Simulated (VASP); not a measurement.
# ZnGeP2: input slips in a phonon run and what they do, part 3 of 3

Some phonon runs on ZnGeP2 get a fault in the input on purpose. Which of them show, and how? The starting structure is a cell with measured lattice constants from the literature and the atomic positions of a computed structure of the Materials Project.

VASP 6.6.1.

Results so far: reference B2 (3) 393.3 cm⁻¹; one-sided displacements B2 (3) 393.3 cm⁻¹.

### 4. Modes with low precision and real-space projectors

Level of this step: LDA; plane waves and PAW (Ge_d, Zn, P) (VASP).

A slip made on purpose: low precision and real-space projectors. Against step 2 the input has PREC = Low and LREAL = Auto (also changed: NELM).

Input file INCAR:

```
SYSTEM = ZnGeP2
PREC = Low
ENCUT = 450
EDIFF = 1E-08
NELM = 60
ISMEAR = 0
SIGMA = 0.03
LREAL = Auto
ALGO = Normal
GGA = CA
NBANDS = 44
LORBIT = 11
LWAVE = .FALSE.
LCHARG = .FALSE.
KPAR = 8
IBRION = 6
NFREE = 2
POTIM = 0.015
NSW = 1
ISIF = 2
```

Input file POSCAR:

```
ZnGeP2
1.0
   -2.6877592822      2.6877592822      5.3122979170
    2.6877592822     -2.6877592822      5.3122979170
    2.6877592822      2.6877592822     -5.3122979170
Ge Zn P
2 2 4
Direct
    0.5000000000      0.5000000000      0.0000000000
    0.2500000000      0.7500000000      0.5000000000
    0.0000000000      0.0000000000      0.0000000000
    0.7500000000      0.2500000000      0.5000000000
    0.6242179803      0.1250000000      0.9992179803
    0.3750000000      0.3757820197      0.5007820197
    0.8750000000      0.8742179803      0.4992179803
    0.1257820197      0.6250000000      0.0007820197
```

Input file KPOINTS:

```
Automatic mesh
0
Gamma
6 6 6
0 0 0
```

The projector-augmented-wave data sets are Ge_d, Zn and P (LDA family, release 64).

Command:

```console
$ mpirun -np 8 vasp_std
```

The log of the run:

```text
[banner, memory and clock lines left out]
running    8 mpi-ranks, on    1 nodes
[...]
[... a notice as in an earlier step ...]

|                                                                             |
|               ----> ADVICE to this user running VASP <----                  |
|                                                                             |
|     You have a (more or less) 'small supercell' and for smaller cells       |
|     it is recommended to use the reciprocal-space projection scheme!        |
|     The real-space optimization is not efficient for small cells and it     |
|     is also less accurate ...                                               |
|     Therefore, set LREAL=.FALSE. in the INCAR file.                         |
|                                                                             |

 LDA part: xc-table for (Slater(with rela. corr.)+CA(PZ))
 , standard interpolation
 POSCAR, INCAR and KPOINTS ok, starting setup
[...]
entering main loop
[...]
DAV:  15    -0.399409514133E+02    0.83332E-07   -0.10470E-06  3348   0.109E-02    0.756E-04
DAV:  16    -0.399409513999E+02    0.13421E-07   -0.14216E-07  3120   0.438E-03    0.401E-04
DAV:  17    -0.399409514018E+02   -0.18972E-08   -0.13857E-08  1740   0.722E-04
   1 F= -.39940951E+02 E0= -.39940951E+02  d E =-.971387E-16
[... from here on, the cycles between the ionic steps are left out ...]
   2 F= -.39939553E+02 E0= -.39939553E+02  d E =-.898708E-16
   3 F= -.39939544E+02 E0= -.39939544E+02  d E =-.916381E-16
   4 F= -.39939343E+02 E0= -.39939343E+02  d E =-.558487E-16
   5 F= -.39939328E+02 E0= -.39939328E+02  d E =-.551181E-16
   6 F= -.39940105E+02 E0= -.39940105E+02  d E =-.100889E-15
   7 F= -.39940103E+02 E0= -.39940103E+02  d E =-.101058E-15
   8 F= -.39939934E+02 E0= -.39939934E+02  d E =-.129383E-16
   9 F= -.39939932E+02 E0= -.39939932E+02  d E =-.129332E-16
  10 F= -.39943151E+02 E0= -.39943151E+02  d E =-.695827E-16
  11 F= -.39943160E+02 E0= -.39943160E+02  d E =-.691984E-16
  12 F= -.39941725E+02 E0= -.39941725E+02  d E =-.208462E-14
  13 F= -.39943363E+02 E0= -.39943363E+02  d E =-.719842E-18
  14 F= -.39939799E+02 E0= -.39939799E+02  d E =-.211715E-16
  15 F= -.39939810E+02 E0= -.39939810E+02  d E =-.212637E-16
 Finite differences progress:
  Degree of freedom:   7/  7
  Displacement:        2/  2
  Total:              14/ 14
```

It took 5.4 min on 8 MPI ranks of Intel Xeon 6975P-C (Granite Rapids), shared host; peak memory 5.6 GiB; 41 min of CPU time.

Parts of OUTCAR (step 4):

```text
  Total       -0.0993022     -0.0981057      0.4494758      0.1131085      0.0193027     -0.0098815
  in kB       -1.0364449     -1.0239566      4.6913054      1.1805453      0.2014680     -0.1031362
  external PRESSURE =       0.8769680 kB  Pullay stress =       0.0000000 kB

 POSITION                                       TOTAL-FORCE (eV/Angst)
 -----------------------------------------------------------------------------------
      0.00000      0.00000      5.31230        -0.030294      0.048142     -0.016660
      2.68776      0.00000      2.65615        -0.031599     -0.016981     -0.017386
      0.00000      0.00000      0.00000         0.024434     -0.007440     -0.004026
      0.00000      2.68776      2.65615         0.025580      0.040679     -0.004606
      1.34388      4.02744     -1.34307         0.017842     -0.234220     -0.003232
      1.34808      1.34388      1.32807         0.120065      0.014568      0.008393
      1.33968      1.34388      6.64037        -0.126369      0.016527      0.008184
      1.34388     -1.33968      3.98422         0.000340      0.138726      0.029334
 -----------------------------------------------------------------------------------
    total drift:                                0.004997     -0.127606     -0.213450

  FREE ENERGIE OF THE ION-ELECTRON SYSTEM (eV)
  ---------------------------------------------------
  free  energy   TOTEN  =       -39.9398102520 eV

  energy  without entropy=      -39.9398102520  energy(sigma->0) =      -39.93981025

[... 2 parts as in an earlier step ...]

[... 1 further part left out ...]
[key lines of the parts left out:]
E-fermi :   4.7737
```

Three frequencies should lie near zero, those of the translations, and here fewer than three do (the smallest in size are -83.2, -83.2 and -85.8 cm⁻¹), so no mode of this run is used. As printed, the frequencies run from -315.3 to 301.2 cm⁻¹, imaginary ones as negative numbers.

### 5. Modes with a cutoff far too low

A slip made on purpose: a cutoff far too low. Against step 2 the input has ENCUT = 170 (also changed: NELM).

Edit INCAR of step 4 so:

```diff
@@ -1,4 +1,4 @@
 SYSTEM = ZnGeP2
-PREC = Low
-ENCUT = 450
+PREC = Accurate
+ENCUT = 170
 EDIFF = 1E-08
@@ -7,3 +7,3 @@
 SIGMA = 0.03
-LREAL = Auto
+LREAL = .FALSE.
 ALGO = Normal
```

POSCAR is that of step 4.

KPOINTS is that of step 4.

Command:

```console
$ mpirun -np 8 vasp_std
```

The log of the run:

```text
[... set-up lines as in an earlier step ...]
 entering main loop
       N       E                     dE             d eps       ncg     rms          rms(c)
DAV:   1     0.329384015904E+03    0.32938E+03   -0.20067E+04  2728   0.910E+02
DAV:   2     0.396285761648E+01   -0.32542E+03   -0.31585E+03  2808   0.259E+02
DAV:   3    -0.225253799904E+02   -0.26488E+02   -0.26257E+02  3056   0.723E+01
DAV:   4    -0.229844191229E+02   -0.45904E+00   -0.45794E+00  3024   0.950E+00
[...]
DAV:  15    -0.174091598637E+02    0.63284E-07   -0.24988E-07  2976   0.424E-03    0.125E-03
DAV:  16    -0.174091598667E+02   -0.30177E-08   -0.11445E-07  3040   0.192E-03    0.435E-04
DAV:  17    -0.174091598688E+02   -0.21173E-08   -0.14570E-08  1772   0.868E-04
   1 F= -.17409160E+02 E0= -.17409160E+02  d E =-.755341E-18
[... from here on, the cycles between the ionic steps are left out ...]
   2 F= -.17408503E+02 E0= -.17408503E+02  d E =-.450333E-18
   3 F= -.17408504E+02 E0= -.17408504E+02  d E =-.447386E-18
   4 F= -.17408492E+02 E0= -.17408492E+02  d E =-.139365E-18
   5 F= -.17408493E+02 E0= -.17408493E+02  d E =-.138522E-18
   6 F= -.17408686E+02 E0= -.17408686E+02  d E =-.499113E-18
   7 F= -.17408686E+02 E0= -.17408686E+02  d E =-.501210E-18
   8 F= -.17408575E+02 E0= -.17408575E+02  d E =-.495205E-19
   9 F= -.17408575E+02 E0= -.17408575E+02  d E =-.495602E-19
  10 F= -.17407740E+02 E0= -.17407740E+02  d E =-.507945E-18
  11 F= -.17407739E+02 E0= -.17407739E+02  d E =-.504968E-18
  12 F= -.17404593E+02 E0= -.17404593E+02  d E =-.106348E-16
  13 F= -.17410855E+02 E0= -.17410855E+02  d E =-.144405E-20
  14 F= -.17407748E+02 E0= -.17407748E+02  d E =-.812834E-19
  15 F= -.17407747E+02 E0= -.17407747E+02  d E =-.813200E-19
 Finite differences progress:
  Degree of freedom:   7/  7
  Displacement:        2/  2
  Total:              14/ 14
```

Run time: 94 s. Hardware: 8 MPI ranks; peak memory 3.4 GiB; 12 min of CPU time.

Parts of OUTCAR (step 5):

```text
  Total     -191.0536536   -191.0535588   -191.2066482      0.1383945      0.0172438      0.0005182
  in kB    -1994.0809068  -1994.0799170  -1995.6777546      1.4444627      0.1799782      0.0054083
  external PRESSURE =   -1994.6128595 kB  Pullay stress =       0.0000000 kB

 POSITION                                       TOTAL-FORCE (eV/Angst)
 -----------------------------------------------------------------------------------
      0.00000      0.00000      5.31230        -0.030815      0.032754     -0.045299
      2.68776      0.00000      2.65615        -0.032245     -0.034230     -0.046027
      0.00000      0.00000      0.00000         0.028525     -0.026718     -0.033493
      0.00000      2.68776      2.65615         0.029746      0.027984     -0.034081
      1.34388      4.02744     -1.34307         0.007544     -0.208577      0.188446
      1.34808      1.34388      1.32807         0.206957     -0.001190     -0.016686
      1.33968      1.34388      6.64037        -0.210875      0.001151     -0.016636
      1.34388     -1.33968      3.98422         0.001163      0.208828      0.003775
 -----------------------------------------------------------------------------------
    total drift:                               -0.000047      0.000109     -0.000505

  FREE ENERGIE OF THE ION-ELECTRON SYSTEM (eV)
  ---------------------------------------------------
  free  energy   TOTEN  =       -17.4077470283 eV

  energy  without entropy=      -17.4077470283  energy(sigma->0) =      -17.40774703

[... 1 part as in an earlier step ...]

[... 2 further parts left out ...]
[key lines of the parts left out:]
E-fermi :   4.7206
```

With a cutoff far too low the modes are at the top B2 (3) 393.8, B1 (3) 388.9 cm⁻¹, at the bottom E (2) -87.8, E (1) -127.8 cm⁻¹, with 11 more of the listed ones between; E (2), real with the reference, turns imaginary. Imaginary, given as negative numbers: E (2), B1 (1), B2 (1) and E (1).

### 6. Modes with a structure that was not relaxed

A slip made on purpose: a structure that was not relaxed. Against step 2 the input has another starting structure (also changed: NELM).

Edit INCAR of step 5 so:

```diff
@@ -2,3 +2,3 @@
 PREC = Accurate
-ENCUT = 170
+ENCUT = 450
 EDIFF = 1E-08
```

Input file POSCAR:

```
ZnGeP2
1.0
   -2.7325000000      2.7325000000      5.3855000000
    2.7325000000     -2.7325000000      5.3855000000
    2.7325000000      2.7325000000     -5.3855000000
Ge Zn P
2 2 4
Direct
    0.5000000000      0.5000000000      0.0000000000
    0.2500000000      0.7500000000      0.5000000000
    0.0000000000      0.0000000000      0.0000000000
    0.7500000000      0.2500000000      0.5000000000
    0.6204375000      0.1250000000      0.9954375000
    0.3750000000      0.3795625000      0.5045625000
    0.8750000000      0.8704375000      0.4954375000
    0.1295625000      0.6250000000      0.0045625000
```

KPOINTS is that of step 5.

Command:

```console
$ mpirun -np 8 vasp_std
```

The log of the run:

```text
[... set-up lines as in an earlier step ...]
 entering main loop
       N       E                     dE             d eps       ncg     rms          rms(c)
DAV:   1     0.643333911611E+03    0.64333E+03   -0.31150E+04  3220   0.272E+03
DAV:   2     0.747541801378E+02   -0.56858E+03   -0.55084E+03  2640   0.755E+02
DAV:   3    -0.343388201438E+02   -0.10909E+03   -0.10748E+03  2940   0.194E+02
DAV:   4    -0.410356054568E+02   -0.66968E+01   -0.66693E+01  3232   0.545E+01
[...]
DAV:  14    -0.398688958455E+02   -0.14906E-06   -0.29871E-06  4012   0.100E-02    0.220E-03
DAV:  15    -0.398688957970E+02    0.48527E-07   -0.70872E-07  3312   0.930E-03    0.676E-04
DAV:  16    -0.398688957913E+02    0.56862E-08   -0.73561E-08  2952   0.310E-03
   1 F= -.39868896E+02 E0= -.39868896E+02  d E =-.154545E-11
[... from here on, the cycles between the ionic steps are left out ...]
   2 F= -.39867549E+02 E0= -.39867549E+02  d E =-.236182E-11
   3 F= -.39867549E+02 E0= -.39867549E+02  d E =-.245443E-11
   4 F= -.39867522E+02 E0= -.39867522E+02  d E =-.113159E-11
   5 F= -.39867522E+02 E0= -.39867522E+02  d E =-.112632E-11
   6 F= -.39868158E+02 E0= -.39868158E+02  d E =-.274888E-11
   7 F= -.39868158E+02 E0= -.39868158E+02  d E =-.275391E-11
   8 F= -.39868127E+02 E0= -.39868127E+02  d E =-.683755E-12
   9 F= -.39868127E+02 E0= -.39868127E+02  d E =-.683743E-12
  10 F= -.39867663E+02 E0= -.39867663E+02  d E =-.253864E-11
  11 F= -.39867663E+02 E0= -.39867663E+02  d E =-.252276E-11
  12 F= -.39870046E+02 E0= -.39870046E+02  d E =-.125592E-27
  13 F= -.39865264E+02 E0= -.39865264E+02  d E =-.636427E-13
  14 F= -.39867672E+02 E0= -.39867672E+02  d E =-.757686E-12
  15 F= -.39867672E+02 E0= -.39867672E+02  d E =-.760185E-12
 Finite differences progress:
  Degree of freedom:   7/  7
  Displacement:        2/  2
  Total:              14/ 14
```

It took 9.6 min on 8 MPI ranks; peak memory 7.9 GiB; 76 min of CPU time.

Parts of OUTCAR (step 6):

```text
  Total       -3.6919184     -3.6918118     -3.6348296      0.0948783      0.0223618      0.0003684
  in kB      -36.7753072    -36.7742458    -36.2066444      0.9450853      0.2227464      0.0036700
  external PRESSURE =     -36.5853992 kB  Pullay stress =       0.0000000 kB

 POSITION                                       TOTAL-FORCE (eV/Angst)
 -----------------------------------------------------------------------------------
      0.00000      0.00000      5.38550        -0.025811      0.027380     -0.040480
      2.73250      0.00000      2.69275        -0.027080     -0.028582     -0.041227
      0.00000      0.00000      0.00000         0.018546     -0.017200     -0.025901
      0.00000      2.73250      2.69275         0.019505      0.018256     -0.026519
      1.36625      4.07382     -1.36138         0.018124      0.159683      0.163123
      1.39118      1.36625      1.34638        -0.161830     -0.001041     -0.015967
      1.34132      1.36625      6.73188         0.156890      0.000963     -0.015956
      1.36625     -1.34132      4.03913         0.001656     -0.159459      0.002927
 -----------------------------------------------------------------------------------
    total drift:                                0.000054      0.000002     -0.000035

  FREE ENERGIE OF THE ION-ELECTRON SYSTEM (eV)
  ---------------------------------------------------
  free  energy   TOTEN  =       -39.8676722441 eV

  energy  without entropy=      -39.8676722441  energy(sigma->0) =      -39.86767224

[... 1 part as in an earlier step ...]

[... 2 further parts left out ...]
[key lines of the parts left out:]
E-fermi :   4.2484
```

With a structure that was not relaxed the modes are at the top B2 (3) 375.2, B1 (3) 363.2 cm⁻¹, at the bottom B2 (1) 118.6, E (1) 98.6 cm⁻¹, with 11 more of the listed ones between; the largest shift is -31.3 cm⁻¹, in E (4), from the reference.

### 7. The runs compared

| run | ended | B2 (3) | B1 (3) | E (6) | E (5) | E (2) | B1 (1) | B2 (1) | E (1) | imaginary modes, each partner counted | core minutes |
| --- | --- | --- | --- | --- | --- | --- | --- | --- | --- | --- | --- |
| reference | converged | 393.3 | 386.1 | 376.9 | 367.1 | 139.7 | 124.3 | 121.4 | 95.4 | 0 | 127.0 |
| one-sided displacements | converged | 393.3 | 385.7 | 377.0 | 366.8 | 139.8 | 124.0 | 121.4 | 95.3 | 0 | 46.4 |
| low precision and real-space projectors | finished, not usable | - | - | - | - | - | - | - | - | - | 42.8 |
| a cutoff far too low | converged | 393.8 | 388.9 | 378.3 | 365.1 | -87.8 | -74.9 | -65.4 | -127.8 | 6 | 12.5 |
| a structure that was not relaxed | converged | 375.2 | 363.2 | 360.6 | 346.0 | 138.4 | 120.5 | 118.6 | 98.6 | 0 | 77.1 |

Modes are in cm⁻¹, degenerate ones as one, matched between runs by symmetry and order. A number in brackets counts the listed modes of one symmetry from the lowest. The symmetry labels come from an automatic analysis and can be wrong where levels nearly coincide. Between the highest four and the lowest four, 7 more are left out. Core minutes are wall time times ranks of the run shown, on a shared host.

### 8. Summary of results

| Item | Value |
| --- | --- |
| B2 (3), reference | 393.3 cm⁻¹ |
| E (1), reference | 95.4 cm⁻¹ |
| B2 (3), one-sided displacements | 393.3 cm⁻¹ |
| E (1), one-sided displacements | 95.3 cm⁻¹ |
| B2 (3), a cutoff far too low | 393.8 cm⁻¹ |
| E (1), a cutoff far too low | -127.8 cm⁻¹ |
| B2 (3), a structure that was not relaxed | 375.2 cm⁻¹ |
| E (1), a structure that was not relaxed | 98.6 cm⁻¹ |
| run with low precision and real-space projectors | finished, not usable |

In words: Finished, but so rough that the translations don't all come out near zero: low precision and real-space projectors. Finished, but with signs in the output that stand out against the reference: a cutoff far too low, with E (2) turned imaginary, like 3 more of the compared levels (signs: a pressure of -199.5 GPa on the undisplaced cell, forces of up to 0.21 eV/Å on the undisplaced atoms and imaginary modes); a structure that was not relaxed, with modes off by up to -31 cm⁻¹, in E (4) (signs: a pressure of -3.7 GPa on the undisplaced cell and forces of up to 0.16 eV/Å on the undisplaced atoms). Little came of one-sided displacements in this material. The frequencies are harmonic, and the splitting of polar modes by their long-range field is left out. Further runs on this material are not shown.

[Lines on the potential files, build, host, timing and source positions are cut from VASP's logs without a mark.]

[Logs are printed without paths, hosts, clocks, repeated set-up lines and the standing remarks that a program may print on its own settings, such as how far it seeks lower states.]

[Hosts, paths, dates, database ids (printed as entryN), source tags and the programs' standing remarks are cut or masked in the printed files.]
